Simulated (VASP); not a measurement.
# LuSi2Os2 (I4/mmm) in VASP: notebook, part 2 of 2

VASP 6.6.1. The steps go on from the part before.

## (3) Single point, PBEsol

This run uses another cell than the first one, of 16.07 Å³/atom.

File INCAR:

```
SYSTEM = LuSi2Os2
PREC = Accurate
ENCUT = 600
EDIFF = 1E-6
ISMEAR = 0
SIGMA = 0.3
LREAL = .False.
LASPH = .True.
NELM = 120
ALGO = Normal
ISIF = 2
LWAVE = .False.
LCHARG = .False.
GGA = PS
NBANDS = 32
GGA_COMPAT = .False.
```

File KPOINTS:

```
regular mesh
0
Gamma
  12 12 12
  0 0 0
```

File POSCAR:

```
LuSi2Os2
1.0
   -2.0521436236      2.0521436236      4.7699440360
    2.0521436236     -2.0521436236      4.7699440360
    2.0521436236      2.0521436236     -4.7699440360
Lu Si Os
1 2 2
Direct
    0.0000000000      0.0000000000      0.0000000000
    0.3747968067      0.3747968067      0.0000000000
    0.6252031933      0.6252031933      0.0000000000
    0.7500000000      0.2500000000      0.5000000000
    0.2500000000      0.7500000000      0.5000000000
```

Potentials or basis: VASP PAW PBE potentials, release 64 (Lu, Si, Os).

On the command line:

```sh
$ cat potpaw_PBE.64/Lu/POTCAR potpaw_PBE.64/Si/POTCAR potpaw_PBE.64/Os/POTCAR > POTCAR
$ mpirun -np 1 vasp_std > vasp.out
```

OUTCAR:

```text
SYSTEM = LuSi2Os2
   PREC = Accurate
   ENCUT = 600
   EDIFF = 1E-6
   ISMEAR = 0
   LREAL = .False.
   LASPH = .True.
   NELM = 120
   ISIF = 2
   GGA = PS

 ion  position               nearest neighbor table
   1  0.000  0.000  0.000-   3 3.14   3 3.14   3 3.14   2 3.14   3 3.14   2 3.14   2 3.14   2 3.14
                             5 3.15   4 3.15   5 3.15   4 3.15   4 3.15   4 3.15   5 3.15   5 3.15
   2  0.375  0.375  0.000-   5 2.37   4 2.37   4 2.37   5 2.37   3 2.39   1 3.14   1 3.14   1 3.14
                             1 3.14
   3  0.625  0.625  0.000-   5 2.37   4 2.37   4 2.37   5 2.37   2 2.39   1 3.14   1 3.14   1 3.14
                             1 3.14
   4  0.750  0.250  0.500-   2 2.37   3 2.37   2 2.37   3 2.37   5 2.90   5 2.90   5 2.90   5 2.90
                             1 3.15   1 3.15   1 3.15   1 3.15
   5  0.250  0.750  0.500-   2 2.37   3 2.37   2 2.37   3 2.37   4 2.90   4 2.90   4 2.90   4 2.90
                             1 3.15   1 3.15   1 3.15   1 3.15

  LATTYP: Found a body centered tetragonal cell.
 ALAT       =     4.1042872472
 C/A-ratio  =     2.3243714432

  Lattice vectors:

 A1 = (  -2.0521436236,   2.0521436236,   4.7699440360)
 A2 = (   2.0521436236,  -2.0521436236,   4.7699440360)
 A3 = (   2.0521436236,   2.0521436236,  -4.7699440360)

Analysis of symmetry for initial positions (statically):
=====================================================================
 Subroutine PRICEL returns:
 Original cell was already a primitive cell.

 Routine SETGRP: Setting up the symmetry group for a
 body centered tetragonal supercell.

 Subroutine GETGRP returns: Found 16 space group operations
 (whereof 16 operations were pure point group operations)
 out of a pool of 16 trial point group operations.

The static configuration has the point symmetry D_4h.

Analysis of symmetry for dynamics (positions and initial velocities):
=====================================================================
 Subroutine PRICEL returns:
 Original cell was already a primitive cell.

 Routine SETGRP: Setting up the symmetry group for a
 body centered tetragonal supercell.

 Subroutine GETGRP returns: Found 16 space group operations
 (whereof 16 operations were pure point group operations)
 out of a pool of 16 trial point group operations.

The dynamic configuration has the point symmetry D_4h.

 Subroutine INISYM returns: Found 16 space group operations
 (whereof 16 operations are pure point group operations),
 and found     1 'primitive' translations

----------------------------------------------------------------------------------------

                                     Primitive cell

  volume of cell :      80.3505

  direct lattice vectors                    reciprocal lattice vectors
    -2.052143624  2.052143624  4.769944036     0.000000000  0.243647664  0.104823033
     2.052143624 -2.052143624  4.769944036     0.243647664  0.000000000  0.104823033
     2.052143624  2.052143624 -4.769944036     0.243647664  0.243647664  0.000000000

  length of vectors
     5.583453502  5.583453502  5.583453502     0.265239613  0.265239613  0.344569831

  position of ions in fractional coordinates (direct lattice)
     0.000000000  0.000000000  0.000000000
     0.374796807  0.374796807  0.000000000
     0.625203193  0.625203193  0.000000000
[... 41 lines left out ...]
  0.166667  0.000000  0.000000      8.000000
  0.250000  0.000000  0.000000      8.000000
  0.333333 -0.000000  0.000000      8.000000
  0.416667 -0.000000  0.000000      8.000000
[... 16 lines left out ...]
  0.500000  0.166667  0.000000     16.000000
 -0.416667  0.166667 -0.000000     16.000000
 [... further k-points ...]
   k-points           NKPTS =    163   k-points in BZ     NKDIM =    163   number of bands    NBANDS=     32
   number of dos      NEDOS =    301   number of ions     NIONS =      5
   total plane-waves  NPLWV = 110592
   dimension x,y,z NGX =    48 NGY =   48 NGZ =   48
   dimension x,y,z NGXF=    96 NGYF=   96 NGZF=   96
   ions per type =               1   2   2
   NGX,Y,Z   is equivalent  to a cutoff of  14.29, 14.29, 14.29 a.u.
   NGXF,Y,Z  is equivalent  to a cutoff of  28.58, 28.58, 28.58 a.u.
 SYSTEM =  LuSi2Os2
   PREC   = accura    normal or accurate (medium, high low for compatibility)
   ISTART =      0    job   : 0-new  1-cont  2-samecut
   ICHARG =      2    charge: 1-file 2-atom 10-const
   ISPIN  =      1    spin polarized calculation?
   LNONCOLLINEAR =      F non collinear calculations
   LSORBIT =      F    spin-orbit coupling
   LASPH  =      T    aspherical Exc in radial PAW
   ENCUT  =  600.0 eV  44.10 Ry    6.64 a.u.  11.15 11.15 11.15*2*pi/ulx,y,z
   NELM   =    120;   NELMIN=  2; NELMDL= -5     # of ELM steps
   EDIFF  = 0.1E-05   stopping-criterion for ELM
   LREAL  =      F    real-space projection
   EDIFFG = 0.1E-04   stopping-criterion for IOM
   NSW    =      0    number of steps for IOM
   IBRION =     -1    ionic relax: 0-MD 1-quasi-New 2-CG
   NFREE  =      0    steps in history (QN), initial steepest desc. (CG)
   ISIF   =      2    stress and relaxation
   ISYM   =      2    0-nonsym 1-usesym 2-fastsym
   POTIM  = 0.5000    time-step for ionic-motion
   TEBEG  =    0.0;   TEEND  =   0.0 temperature during run
   PSTRESS=    0.0 pullay stress
   NELECT =      49.0000    total number of electrons
   NUPDOWN=      -1.0000    fix difference up-down
   EMIN   =  10.00;   EMAX   =-10.00  energy-range for DOS
   EFERMI =   0.00;   METHOD = LEGACY
   ISMEAR =     0;   SIGMA  =   0.30  broadening in eV -4-tet -1-fermi 0-gaus
   EFERMI_NEDOS =   21; number of points for ismear=-14 and -15
   IALGO  =     38    algorithm
   IMIX   =      4    mixing-type and parameters
     AMIX     =   0.40;   BMIX     =  1.00
     AMIX_MAG =   1.60;   BMIX_MAG =  1.00
  volume/ion in A,a.u.               =      16.07       108.45
  Fermi-wavevector in a.u.,A,eV,Ry     =   1.388281  2.623470 26.222823  1.927323
  Thomas-Fermi vector in A             =   2.512422
   LORBIT       =      0    0 simple, 1 ext, 2 COOP (PROOUT), +10 PAW based schemes
   GGA     = PS    functional components
   LHFCALC =     F    Hartree Fock is set to
   AEXX    =    0.0000 exact exchange contribution
   IVDW    =     0    specifies the selected vdW correction
   LEPSILON=     F    determine dielectric tensor
   LRPA    =     F    only Hartree local field effects (RPA)
 non-spin polarized calculation
 Gauss-broadening in eV      SIGMA  =   0.30
  energy-cutoff  :      600.00
  volume of cell :       80.35
 maximum number of plane-waves:      2705
 NGX is ok and might be reduce to    48
   NGX = 23   NGY = 23   NGZ = 23

 number of electron      49.0000001 magnetization

 Free energy of the ion-electron system (eV)
  ---------------------------------------------------
  ext. energy  EPLUGINS =         0.00000000
  ---------------------------------------------------
  free energy    TOTEN  =       -44.46772326 eV

  energy without entropy =      -44.34098835  energy(sigma->0) =      -44.40435580

 E-fermi :   7.1013     XC(G=0): -12.3632

 val. band max:        7.1003376388   @ k =  -0.1667   0.2500   0.0833
 cond. band min:       7.1086246059   @ k =  -0.1667   0.4167   0.0833
 fundamental gap:      0.0082869671
 Fermi energy:         7.1013025376

 k-point     1 :       0.0000    0.0000    0.0000
  band No.  band energies     occupation
      1     -48.7907      2.00000
      2     -19.4975      2.00000
      3     -19.4975      2.00000
      4     -19.3822      2.00000
      5      -4.4179      2.00000
      6      -0.8416      2.00000
[... 829 lines left out ...]
     31      12.3468      0.00000
     32      12.7326      0.00000

 [... further k-points ...]

------------------------ aborting loop because EDIFF is reached ----------------------------------------

  FORCE on cell =-STRESS in cart. coord.  units (eV):
  Direction    XX          YY          ZZ          XY          YZ          ZX
  --------------------------------------------------------------------------------------
  -------------------------------------------------------------------------------------
  Total        0.4620452      0.4620452      0.2531947      0.0000000     -0.0000000      0.0000000
  in kB        9.2131105      9.2131105      5.0486629      0.0000000     -0.0000000      0.0000000
  external PRESSURE =       7.8249613 kB  Pullay stress =       0.0000000 kB

 VOLUME and BASIS-vectors are now :
 -----------------------------------------------------------------------------
  energy-cutoff  :      600.00
  volume of cell :       80.35
      direct lattice vectors                 reciprocal lattice vectors
    -2.052143624  2.052143624  4.769944036     0.000000000  0.243647664  0.104823033
     2.052143624 -2.052143624  4.769944036     0.243647664  0.000000000  0.104823033
     2.052143624  2.052143624 -4.769944036     0.243647664  0.243647664  0.000000000

 POSITION                                       TOTAL-FORCE (eV/Angst)
 -----------------------------------------------------------------------------------
      0.00000      0.00000      0.00000        -0.000000     -0.000000      0.000000
      0.00000      0.00000      3.57552         0.000000      0.000000      0.077760
      0.00000      0.00000      5.96437         0.000000      0.000000     -0.077760
      0.00000      2.05214      2.38497        -0.000000     -0.000000      0.000000
      2.05214      0.00000      2.38497        -0.000000     -0.000000      0.000000
 -----------------------------------------------------------------------------------
    total drift:                                0.000000     -0.000000     -0.000000

  FREE ENERGIE OF THE ION-ELECTRON SYSTEM (eV)
  ---------------------------------------------------
  free  energy   TOTEN  =       -44.4677232640 eV

  energy  without entropy=      -44.3409883455  energy(sigma->0) =      -44.40435580
```

It took 31 min on 1 thread of AMD EPYC 7R13, shared host; peak memory 0.71 GiB.

Results:

| Item | Value |
| --- | --- |
| Free energy | -44.4677 eV |
| Pressure | 0.8 GPa |
| Largest force | 0.078 eV/Å |
| Band gap on the k mesh | zero (an odd number of electrons rules out a gap without spin polarisation) |

Forces in eV/Å, atoms in the order of the input:
```
Lu   0.000  0.000  0.000
Si   0.000  0.000  0.078
Si   0.000  0.000 -0.078
Os   0.000  0.000  0.000
Os   0.000  0.000  0.000
```

Stress tensor (GPa, compression positive):
```
0.92 0.00 0.00
0.00 0.92 0.00
0.00 0.00 0.50
```

Caveat: so wide a smearing shifts energies and pressures; the PAW data sets were made with another functional, which shifts forces and pressure a little; spin-orbit coupling is left out, which moves the levels of the heavy elements.
